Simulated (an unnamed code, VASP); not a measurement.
**Mg (hcp): VASP beside the unnamed code**

One calculation is typed for both programs; each brings its own data sets. How far apart do they land? The cell is taken from a series of runs on this material, whose earlier steps may have relaxed, scaled, displaced or heated it; both programs get it as it stands.

Method: plane waves, with VASP 6.6.1 beside it; PBE0, in the unnamed code.

## Step 1: The structure

The structure is hexagonal, space group P6_3/mmc (No. 194). The conventional cell has a = 3.171 Å, b = 3.171 Å, c = 5.167 Å, α = 90.00°, β = 90.00°, γ = 120.00°. Nearest to Mg lie 12 Mg at 3.17 Å.

Structure file:

```cif
data_structure
_symmetry_space_group_name_H-M 'P 1'
_symmetry_Int_Tables_number 1
_cell_length_a 3.1714
_cell_length_b 3.1714
_cell_length_c 5.1672
_cell_angle_alpha 90.000
_cell_angle_beta 90.000
_cell_angle_gamma 120.000
_cell_volume 45.01
loop_
_atom_site_label
_atom_site_type_symbol
_atom_site_fract_x
_atom_site_fract_y
_atom_site_fract_z
_atom_site_occupancy
Mg1 Mg 0.33333 0.66667 0.25000 1
Mg2 Mg 0.66667 0.33333 0.75000 1
```

## Step 2: VASP: single point, PBE0

A single point takes one fixed geometry, so differences don't come from the geometry; what else differs is listed under the comparison.

Lines of VASP's logs that name or quote its potential files are left out.

The run reads the wave functions of an earlier VASP run, which isn't shown here.

File INCAR:

```
SYSTEM = Mg
PREC = Accurate
ENCUT = 400
EDIFF = 1E-06
NELM = 100
ISMEAR = -1
SIGMA = 0.05
LREAL = .FALSE.
ALGO = Normal
LHFCALC = .TRUE.
AEXX = 0.25
GGA = PE
LASPH = .TRUE.
NBANDS = 8
PRECFOCK = Fast
LORBIT = 11
LWAVE = .FALSE.
LCHARG = .FALSE.
KPAR = 8
ISIF = 2
```

File POSCAR:

```
Mg
1.0
    3.1714325566      0.0000000000      0.0000000000
   -1.5857162783      2.7465411604      0.0000000000
    0.0000000000      0.0000000000      5.1672380617
Mg
2
Direct
    0.3333333333      0.6666666667      0.2500000000
    0.6666666667      0.3333333333      0.7500000000
```

File KPOINTS:

```
Automatic mesh
0
Gamma
8 8 5
0 0 0
```

Potentials, in the order of the species: Mg (PBE family, release 64).

Started as:

```console
$ mpirun -np 8 vasp_std
```

Numbers of over 12 decimals in the logs are rounded to 6 here.

The program printed:

```text
[banner, memory and clock lines left out]
running    8 mpi-ranks, on    1 nodes
 distrk:  each k-point on    1 cores,    8 groups
 distr:  one band on    1 cores,    1 groups

 POSCAR found type information on POSCAR Mg
 POSCAR found :  1 types and       2 ions
|                                                                             |
|           W    W    AA    RRRRR   N    N  II  N    N   GGGG   !!!           |
|           W    W   A  A   R    R  NN   N  II  NN   N  G    G  !!!           |
|           W    W  A    A  R    R  N N  N  II  N N  N  G       !!!           |
|           W WW W  AAAAAA  RRRRR   N  N N  II  N  N N  G  GGG   !            |
|           WW  WW  A    A  R   R   N   NN  II  N   NN  G    G                |
|           W    W  A    A  R    R  N    N  II  N    N   GGGG   !!!           |
|                                                                             |
|     For optimal performance we recommend to set                             |
|       NCORE = 2 up to number-of-cores-per-socket                            |
|     NCORE specifies how many cores store one orbital (NPAR=cpu/NCORE).      |
|     This setting can greatly improve the performance of VASP for DFT.       |
|     The default, NCORE=1 might be grossly inefficient on modern             |
|     multi-core architectures or massively parallel machines. Do your        |
|     Unfortunately you need to use the default for GW and RPA                |
|     calculations (for HF NCORE is supported but not extensively tested      |
|     yet).                                                                   |
|                                                                             |

 LDA part: xc-table for (Slater+PW92), standard interpolation
 found WAVECAR, reading the header
 POSCAR, INCAR and KPOINTS ok, starting setup
 FFT: planning ... GRIDC
 FFT: planning ... GRID_SOFT
 FFT: planning ... GRID
 reading WAVECAR
 the WAVECAR file was read successfully
 initial charge from wavefunction
 entering main loop
       N       E                     dE             d eps       ncg     rms          rms(c)
DAV:   1    -0.310097315881E+01   -0.31010E+01   -0.17857E-01   480   0.202E+00    0.129E-01
DAV:   2    -0.310319397017E+01   -0.22208E-02   -0.39434E-03   584   0.278E-01    0.870E-02
DAV:   3    -0.310479053713E+01   -0.15966E-02   -0.36962E-04   648   0.507E-02    0.561E-02
DAV:   4    -0.310631578506E+01   -0.15252E-02   -0.12978E-04   592   0.239E-02    0.363E-02
DAV:   5    -0.310642799627E+01   -0.11221E-03   -0.26910E-05   560   0.135E-02    0.230E-02
DAV:   6    -0.310642436852E+01    0.36278E-05   -0.49234E-06   568   0.812E-03    0.144E-02
DAV:   7    -0.310642064921E+01    0.37193E-05   -0.14888E-06   360   0.506E-03    0.890E-03
DAV:   8    -0.310641871342E+01    0.19358E-05   -0.62141E-07   304   0.359E-03    0.547E-03
DAV:   9    -0.310641782974E+01    0.88368E-06   -0.26000E-07   272   0.239E-03
   1 F= -.31064178E+01 E0= -.31057756E+01  d E =-.128454E-02
```

OUTCAR, selected parts (step 2):

```text
ion  position               nearest neighbor table
   1  0.333  0.667  0.250-   2 3.17   2 3.17   2 3.17   2 3.17   2 3.17   2 3.17
   2  0.667  0.333  0.750-   1 3.17   1 3.17   1 3.17   1 3.17   1 3.17   1 3.17

  LATTYP: Found a hexagonal cell.
 ALAT       =     3.1714325566
 C/A-ratio  =     1.6293072514

 Subroutine GETGRP returns: Found 24 space group operations
 (whereof 12 operations were pure point group operations)

The static configuration has the point symmetry D_3d.
 The point group associated with its full space group is D_6h.

 Found     30 irreducible k-points:

   k-points           NKPTS =     30   k-points in BZ     NKDIM =    320   number of bands    NBANDS=      8

   dimension x,y,z NGX =    24 NGY =   24 NGZ =   36
   dimension x,y,z NGXF=    48 NGYF=   48 NGZF=   72

   ENCUT  =  400.0 eV  29.40 Ry    5.42 a.u.   5.17  5.17  8.43*2*pi/ulx,y,z

   NELECT =       4.0000    total number of electrons

 k-points in reciprocal lattice and weights: Automatic mesh
   0.00000000  0.00000000  0.00000000       0.003
   0.12500000  0.00000000  0.00000000       0.019
   0.25000000  0.00000000  0.00000000       0.019
   0.37500000 -0.00000000  0.00000000       0.019
   0.50000000  0.00000000  0.00000000       0.009
   0.12500000  0.12500000  0.00000000       0.019
   0.25000000  0.12500000  0.00000000       0.038
   0.37500000  0.12500000  0.00000000       0.038
   0.25000000  0.25000000  0.00000000       0.019
[...]
0.25000000  0.25000000  0.40000000       0.038
   0.37500000  0.25000000  0.40000000       0.038

  exchange ACFDT corr.  =         0.00000000  see jH, gK, PRB 81, 115126

 average (electrostatic) potential at core
       1 -34.3784       2 -34.3784

 E-fermi :   2.6448

 k-point     1 :       0.0000    0.0000    0.0000
  band No.  band energies     occupation
      1      -5.8455      2.00000
      2       0.3832      2.00000
      3       1.0057      2.00000
      4      15.0122      0.00000
      5      15.0122      0.00000
      6      15.2161      0.00000
      7      15.2161      0.00000
      8      15.8535      0.00000

 k-point     2 :       0.1250    0.0000    0.0000
  band No.  band energies     occupation
      1      -5.4875      2.00000
      2       0.7280      2.00000
      3       1.3599      2.00000
      4      11.3011      0.00000
      5      13.2373      0.00000
      6      13.9687      0.00000
      7      16.1934      0.00000
      8      16.6210      0.00000

 k-point     3 :       0.2500    0.0000    0.0000
  band No.  band energies     occupation
      1      -4.4150      2.00000
      2       1.8124      2.00000
      3       2.4266      1.97487
      4       7.4414      0.00000
      5      11.8841      0.00000
      6      11.9099      0.00000
      7      12.4288      0.00000
      8      14.3322      0.00000

  Total        0.0152251      0.0152251      0.2221707      0.0000000     -0.0000000      0.0000000
  in kB        0.5419652      0.5419652      7.9085573      0.0000000     -0.0000000      0.0000000
  external PRESSURE =       2.9974959 kB  Pullay stress =       0.0000000 kB

  energy-cutoff  :      400.00
  volume of cell :       45.01
      direct lattice vectors                 reciprocal lattice vectors
     3.171432557  0.000000000  0.000000000     0.315314919  0.182047153  0.000000000
    -1.585716278  2.746541160  0.000000000     0.000000000  0.364094307  0.000000000
     0.000000000  0.000000000  5.167238062     0.000000000  0.000000000  0.193526984

 POSITION                                       TOTAL-FORCE (eV/Angst)
 -----------------------------------------------------------------------------------
     -0.00000      1.83103      1.29181         0.000000     -0.000000      0.000000
      1.58572      0.91551      3.87543        -0.000000      0.000000     -0.000000
 -----------------------------------------------------------------------------------
    total drift:                               -0.000000     -0.000000     -0.000000

  FREE ENERGIE OF THE ION-ELECTRON SYSTEM (eV)
  ---------------------------------------------------
  free  energy   TOTEN  =        -3.1064178297 eV

  energy  without entropy=       -3.1051332869  energy(sigma->0) =       -3.10577556

 total charge
# of ion       s       p       d       tot
------------------------------------------
    1        0.209   0.134   0.011   0.354
    2        0.209   0.134   0.011   0.354
--------------------------------------------------
tot          0.417   0.268   0.023   0.708

[... 3 further parts left out ...]
```

The k-mesh is coarse for a metal.

The run ends at a pressure of 0.30 GPa.

(Part 1 of 2 ends here.)

[Lines on the potential files, build, host, timing and source positions are cut from VASP's logs without a mark.]

[Logs are printed without paths, hosts, clocks, repeated set-up lines and the standing remarks that a program may print on its own settings, such as how far it seeks lower states.]

[Hosts, paths, dates, database ids (printed as entryN), source tags and the programs' standing remarks are cut or masked in the printed files.]

[VASP runs that did not converge can be left out without a line of their own.]
